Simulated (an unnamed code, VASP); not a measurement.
# Cross-check of BaS between VASP and the unnamed code, part 2 of 2

Aim: how closely do two programs agree when they are given the same cell, functional and k mesh?

VASP 6.6.1 and the unnamed code.

So far: Starting point; VASP: band structure, PBE0.

## 3. The unnamed code: band structure, PBE0

Level of this step: the unnamed code beside VASP: Kohn-Sham DFT, plane waves, PBE0 (unnamed code).

The unnamed code runs on its default PAW (the set named soft_2) files.

The same cell, functional, mesh and smearing now go to the unnamed code, which takes its cutoff from its data sets.

Input file input.yaml:

```yaml
crystal:
  lattice:
    - [0.0, 3.19375, 3.19375]
    - [3.19375, 0.0, 3.19375]
    - [3.19375, 3.19375, 0.0]
  atoms:
    - { symbol: Ba, position: [0.0, 0.0, 0.0] }
    - { symbol: S, position: [0.5, 0.5, 0.5] }
hamiltonian:
  xc: pbe0
  pseudopotentials: { kind: paw }
kpoints:
  mp_grid: { grid: [4, 4, 4] }
  band_path:
    path:
      - [0.0, 0.0, 0.0]
      - [0.5, 0.0, 0.5]
      - [0.5, 0.22222, 0.72222]
      - [0.40278, 0.34722, 0.75]
      - [0.125, 0.125, 0.25]
      - [0.27778, 0.27778, 0.27778]
      - [0.55556, 0.38889, 0.55556]
      - [0.58333, 0.25, 0.66667]
      - [0.5, 0.30556, 0.69444]
      - [0.48611, 0.48611, 0.52778]
      - [0.625, 0.25, 0.625]
      - [0.5, 0.0, 0.5]
    npoints: 1
scf:
  occupations: { method: gaussian, width: 0.03 }
  n_extra_bands: 7
output:
  forces: true
  stress: true
  eigenvalues: true
```

Command:

```console
$ dft run input.yaml --threads 4 --pin off --max-ram 9216MiB --backend cpu --events-out ev --progress --plain --runs-dir out
```

Numbers of over 12 decimals in the logs are rounded to 6 here.

Log:

```text
Warning: output.stress: scf.convergence.dr2_threshold = 1e-7 eV (the SCF's general default) is looser than the 2e-10 eV advised for a printed stress (1e-10 eV for each atom of the cell: 2). What an SCF threshold leaves in a stress goes as its square root, and in the free energy as the threshold itself, and one threshold admits the most on a small cell: [figures from the program's tests cut] Set scf.convergence.dr2_threshold to 2e-10 eV or tighter. The threshold is an SCF's pass mark: one that does not reach it within its budget of iterations ends unconverged, or closes short of it on a stop that the run arms, and scf.convergence.dr2_threshold's page says what that costs each kind of run
Warning: output.stress: scf.exx.energy_threshold = 1e-6 eV is looser than the 2e-8 eV advised for a stress under a hybrid functional (1e-8 eV for each atom of the cell: 2). Every SCF of the exchange loop can meet its threshold on dr2 while the loop round them stops early: no threshold on dr2 bounds what that leaves in the stress. Set scf.exx.energy_threshold to 2e-8 eV or tighter. The threshold is the loop's pass mark: a loop that does not reach it within its budget of cycles ends unconverged, and scf.exx.energy_threshold's page has the law
scf.n_extra_bands = 7 over 8 filled bands (N_el = 16.0): the run solves 15 bands
Engine: dft, aarch64-unknown-linux-gnu
Pseudopotentials: kind: paw
Pseudopotential: Ba, paw, valence charge 10, recommended cutoff 420 eV (normal), Ba.paw
Pseudopotential: S, paw, valence charge 6, recommended cutoff 420 eV (normal), S.paw
Functional definition: PBE0
  parameter a = 0.25
  parameter kappa = 0.804
  parameter beta = 0.066725
  exchange = (1 - a)*pbe_x(kappa = kappa, mu = beta*pi^2/3) + a*exact_x
  correlation = pbe_c(beta = beta)
Crystal: 2 atoms, lattice volume = 65.153 Å³
Basis set: ecut = 420 eV, 1243 PW (Γ), exchange–correlation on 64×64×64 points (8 copies of the dense FFT grid, shifted against one another)
Bands: 15, of which v1, the nominal top of the filled ones, is band 8 counted from 1 (7 counted from 0)
Symmetry: 48 space group operations
Space group: Fm-3m (ITA 225), of the structure as read, at distance tolerance 4.0e-5 Å
k-points: 8 of 64
Non-local potential: Ba, projectors of the file, l = 0: 3, l = 1: 2, l = 2: 2, l = 3: 2
Non-local potential: S, projectors of the file, l = 0: 2, l = 1: 2, l = 2: 2
PAW form: soft (Blöchl's): semilocal exchange-correlation on the pseudo side does not see the compensation charge
PAW frozen core: Ba, regenerated for the run's functional, and the local potential with it (the file was generated under x = pbe(κ = 0.804, μ = 0.219515), c = pbe(β = 0.066725))
PAW frozen core: S, regenerated for the run's functional, and the local potential with it (the file was generated under x = pbe(κ = 0.804, μ = 0.219515), c = pbe(β = 0.066725))
PAW one-centre angular grid: Ba, 194 points (default); XC on 64 Gauss nodes
PAW one-centre angular grid: S, 110 points (default); XC on 64 Gauss nodes
Initial density: superposition of atomic densities (neutral atoms: chi_scale 0, normalization atom), corrected by the library's trained network
Initial wavefunctions: pseudopotential atomic-orbital guess
Functional: x = pbe(κ = 0.804, μ = 0.219515), c = pbe(β = 0.066725), warm-up for x = 0.75 pbe(κ = 0.804, μ = 0.219515) + 0.25 exact, c = pbe(β = 0.066725)
SCF iter   1: F=—  HF=-6855.855269 eV  |F-HF|=—  |Δ(HF+E_count)|=         —  Δρ=1.12e-3  dr2=1.63e-3  ethr=1.77e-3  ⟨swp⟩=14.4  Hψ=798  notcnv=0
preconditioner: auto → none  [insulator: Δε(μ)=2.168 eV  Ē_g=13.041 eV  σ=0.030 eV  W_gap=1.00  n_scr=14 (ndim 8)  ℏωp=17.2 eV  f_vac=0.000  D(μ)=0.00/eV (n_scr^D=0)]
SCF iter   2: F=-6855.855170 eV  HF=-6855.855288 eV  |F-HF|=1.19e-4  |Δ(HF+E_count)|=   1.90e-5  Δρ=4.25e-4  dr2=1.72e-4  ethr=1.02e-5  ⟨swp⟩=5.9  Hψ=409  notcnv=0  defer=7
SCF 1 stopped early in 2 iterations: F = -6855.855170 eV  dr2 = 1.72e-4
  greatest PAW one-centre occupation: 0.955 electrons in one spin orbital (limit 2), on the Ba atom at site 0 (counted from 0), in its partial waves of l = 0
Initial density: handed on by an earlier stage of this run
Initial wavefunctions: those handed on with the density
Functional: x = 0.75 pbe(κ = 0.804, μ = 0.219515) + 0.25 exact, c = pbe(β = 0.066725)
Frozen-core exchange: fock
SCF iter   1: F=—  HF=-6860.627689 eV  |F-HF|=—  |Δ(HF+E_count)|=         —  Δρ=2.97e-3  dr2=1.19e-2  ethr=1.08e-5  ⟨swp⟩=9.4  Hψ=674  notcnv=0
preconditioner: auto → none  [insulator: Δε(μ)=3.858 eV  Ē_g=15.572 eV  σ=0.030 eV  W_gap=1.00  n_scr=14 (ndim 8)  ℏωp=17.2 eV  f_vac=0.000  D(μ)=0.00/eV (n_scr^D=0)]
SCF iter   2: F=—  HF=-6860.623342 eV  |F-HF|=—  |Δ(HF+E_count)|=   4.35e-3  Δρ=1.28e-3  dr2=1.39e-3  ethr=1.08e-5  ⟨swp⟩=4.1  Hψ=406  notcnv=0
SCF iter   3: F=—  HF=-6860.627414 eV  |F-HF|=—  |Δ(HF+E_count)|=   4.07e-3  Δρ=7.38e-4  dr2=4.26e-4  ethr=5.30e-6  ⟨swp⟩=5.1  Hψ=336  notcnv=0  defer=4
SCF iter   4: F=—  HF=-6860.627299 eV  |F-HF|=—  |Δ(HF+E_count)|=   1.15e-4  Δρ=2.75e-4  dr2=6.72e-5  ethr=2.48e-6  ⟨swp⟩=3.0  Hψ=206  notcnv=0  defer=2
SCF iter   5: F=—  HF=-6860.627407 eV  |F-HF|=—  |Δ(HF+E_count)|=   1.09e-4  Δρ=8.69e-5  dr2=1.47e-5  ethr=2.67e-7  ⟨swp⟩=4.4  Hψ=256  notcnv=0  defer=3
iter 6 solved again at ethr=9.89e-10 eV; its pass at ethr=6.66e-8 eV (dr2=1.58e-7 eV) is discarded
SCF iter   6: F=-6860.627405 eV  HF=-6860.627405 eV  |F-HF|=1.47e-7  |Δ(HF+E_count)|=   2.59e-6  Δρ=1.89e-5  dr2=5.00e-7  ethr=9.89e-10  ⟨swp⟩=5.0  Hψ=658  notcnv=0
eigensolver tolerance schedule calibrated: the retry pair's looser diagonalisation under-reported the residual by θ = 0.32 (0.17/decade); ethr = c·dr2/N_el runs at the constant in force after the calibration composes with the one it found (an armed cap, an earlier calibration), c = 3.3e-2
SCF 2 stopped early in 6 iterations: F = -6860.627405 eV  dr2 = 5.00e-7
hybrid outer 1: dexx = +5.029e-3 eV, tail = 6.71e-6 eV
Frozen-core exchange: fock
SCF iter   1: F=—  HF=-6860.627413 eV  |F-HF|=—  |Δ(HF+E_count)|=         —  Δρ=1.50e-5  dr2=5.80e-8  ethr=2.10e-7  ⟨swp⟩=7.0  Hψ=370  notcnv=0
preconditioner: auto → none  [insulator: Δε(μ)=3.808 eV  Ē_g=15.562 eV  σ=0.030 eV  W_gap=1.00  n_scr=14 (ndim 8)  ℏωp=17.2 eV  f_vac=0.000  D(μ)=0.00/eV (n_scr^D=0)]
SCF iter   2: F=—  HF=-6860.627413 eV  |F-HF|=—  |Δ(HF+E_count)|=   1.29e-7  Δρ=9.36e-6  dr2=2.93e-8  ethr=1.03e-10  ⟨swp⟩=5.4  Hψ=393  notcnv=0  defer=2
SCF iter   3: F=-6860.627413 eV  HF=-6860.627413 eV  |F-HF|=3.38e-9  |Δ(HF+E_count)|=   3.00e-9  Δρ=4.19e-6  dr2=4.33e-9  ethr=5.72e-11  ⟨swp⟩=3.6  Hψ=262  notcnv=0  defer=1
SCF 3 converged in 3 iterations: F = -6860.627413 eV  dr2 = 4.33e-9
  Residual-converged pass: ⟨swp⟩=3.4  Hψ=242  notcnv=0  max |occ|·‖R‖ = 2.4e-6 eV (tolerance 2.4e-6 eV)  dr2=4.21e-9  dr2_onsite=5.90e-11  max |Δocc| = 0.0e0
hybrid outer 2: dexx = +1.104e-7 eV, tail = 1.43e-8 eV, Δε = 7.43e-4 eV (about 3.92e-5 eV left of the loop's levels)
NSCF: frozen V_eff on 12 k-points
hybrid SCF converged: 2 outer / 9 inner (+2 warm-up), last move |dexx| = 1.10e-7 eV, tail = 1.43e-8 eV
Stability not checked: this state was not tested for a lower state beside it, because the functional holds exact exchange (a hybrid, or Hartree-Fock), whose exchange loop this test does not read (fock_operator; see scf.lower_state_search)
Free energy (F): -6860.627413 eV
Frozen-core exchange: fock
Harris-Foulkes:  -6860.627413 eV  (|F-HF|=3.38e-9)
Internal energy: -6860.627413 eV  (E = F + TS)
E sigma→0 (E₀):  -6860.627413 eV
Fermi energy:    6.680919 eV
--- Per-component energies (eV) ---
  E_band       = -77.910899
  E_kinetic    = 276.285869
  E_local      = -401.043332  (includes V_loc(G=0)·N_el)
  E_nonlocal   = 84.645608
  E_hartree    = 127.314637
  E_xc         = -205.726060
  E_vxc        = -174.314448  (∫ρ·V_xc dr)
  E_exx        = -36.942183  (= α·E_x^exact, valence–valence)
  E_paw        = -5854.684265  (= ΣΔE_a)
  E_vpaw       = -44.229065  (= ΣTr[D̂ρ^β])
  E_aug_tail   = -0.000000  (compensation charges beyond the density's cutoff)
  E_ewald      = -850.237565
  E_core_change = -0.240120  (= ΣΔE_core)
  E_smearing   = -0.000000  (= −TS)
  E_closure    = -0.000001  (closes the sum)
  Σ components = -6860.627413   (vs F -6860.627413, Δ=-9.09e-13)
--- Forces (eV/Å), atoms counted from 1 ---
  atom   1  Ba    -0.00000000     0.00000000     0.00000000
  atom   2  S      0.00000000    -0.00000000    -0.00000000
  max |Σ_I F_I| component: 5.42e-30 eV/Å
--- Stress (GPa, compression-positive) ---
        0.433828      -0.000000       0.000000
        0.000000       0.433828      -0.000000
        0.000000      -0.000000       0.433828
  P = ⅓ Tr σ = 0.4338 GPa (4.338 kbar)
--- Band table (eV; the first three rows and the last of 8) ---
  k-point 0: bands = [... 4 lower, -6.6507, 4.7766, 4.7766, 4.7766, 10.1193, 10.5096, 10.5096, 10.5096, ... 3 higher]
  k-point 1: bands = [... 4 lower, -5.5996, 3.5898, 4.1470, 4.1470, 10.6387, 11.4226, 11.4226, 11.9979, ... 3 higher]
  k-point 2: bands = [... 4 lower, -5.0740, 2.7237, 3.6559, 3.6559, 12.0415, 12.3046, 13.1741, 13.1741, ... 3 higher]
  k-point 7: bands = [... 4 lower, -5.7769, 3.6010, 4.2833, 4.2833, 10.8413, 10.8413, 13.0943, 13.6273, ... 3 higher]
```

The job ended after 34 s (4 threads of Arm Neoverse N1, shared host; peak memory 0.76 GiB; 2 min of CPU time).

Reading the cycles: dr2 is the Hartree energy of the density residual (eV), the measure of convergence; HF is the Harris–Foulkes estimate of the energy, which meets the free energy F at convergence.

## 4. Comparison

Known differences besides the PAW data sets themselves: exact exchange at q = 0 is treated differently, which shows on coarse meshes; VASP keeps PBE cores, the unnamed code makes them for the functional; the cutoff is 420 eV in the unnamed code and 350 eV in VASP; VASP takes a coarser grid for exact exchange (PRECFOCK = Fast). Total energies have different zeros and are not compared.

Both answers:

```
                     quantity  unnamed  VASP  difference
gap over the path points (eV)   3.809  3.713      +0.095
```

Levels at points of the path, from each program's valence-band top (eV; 3 filled, then empty):

```
k (reciprocal lattice)                           unnamed                              VASP
     0.000 0.000 0.000     0.00 0.00 0.00 5.34 5.73 5.73     0.00 0.00 0.00 5.25 5.64 5.64
     0.500 0.000 0.500  -0.55 -0.14 -0.14 3.81 7.93 8.01  -0.62 -0.17 -0.17 3.71 7.83 7.91
     0.500 0.222 0.722  -1.15 -0.52 -0.46 5.66 6.49 8.30  -1.20 -0.58 -0.52 5.62 6.48 8.22
     0.403 0.347 0.750  -1.01 -0.59 -0.55 5.08 7.60 8.58  -1.07 -0.64 -0.62 5.03 7.61 8.51
     0.125 0.125 0.250  -0.96 -0.58 -0.16 5.64 6.12 6.30  -1.00 -0.62 -0.18 5.59 6.05 6.21
     0.278 0.278 0.278  -1.35 -0.72 -0.72 5.96 6.85 6.85  -1.41 -0.77 -0.77 5.93 6.80 6.80
     0.556 0.389 0.556  -1.72 -0.99 -0.91 6.50 7.25 8.32  -1.80 -1.06 -0.97 6.49 7.23 8.28
     0.583 0.250 0.667  -1.04 -0.56 -0.55 5.16 7.40 8.53  -1.10 -0.62 -0.62 5.10 7.41 8.46
     0.500 0.306 0.694  -1.25 -0.60 -0.56 6.14 6.20 8.47  -1.31 -0.67 -0.63 6.12 6.18 8.41
     0.486 0.486 0.528  -2.03 -1.11 -1.11 7.20 7.49 8.38  -2.11 -1.18 -1.18 7.27 7.41 8.29
```

Among the levels compared (up to four filled and three empty ones at each point), filled levels agree within 77 meV and empty ones within 96 meV.

## 5. What came out

| Property | Result |
| --- | --- |
| difference in gap over the path points (band structure, PBE0) | 0.095 eV |

The difference in gap over the path points is 0.095 eV (band structure, PBE0), beyond the 0.08 eV picked in this series as the mark of a large difference. How closely two codes agree says nothing of how well the functional describes the real material.

[Lines on the potential files, build, host, timing and source positions are cut from VASP's logs without a mark.]

[Logs are printed without paths, hosts, clocks, repeated set-up lines and the standing remarks that a program may print on its own settings, such as how far it seeks lower states.]

[Hosts, paths, dates, database ids (printed as entryN), source tags and the programs' standing remarks are cut or masked in the printed files.]
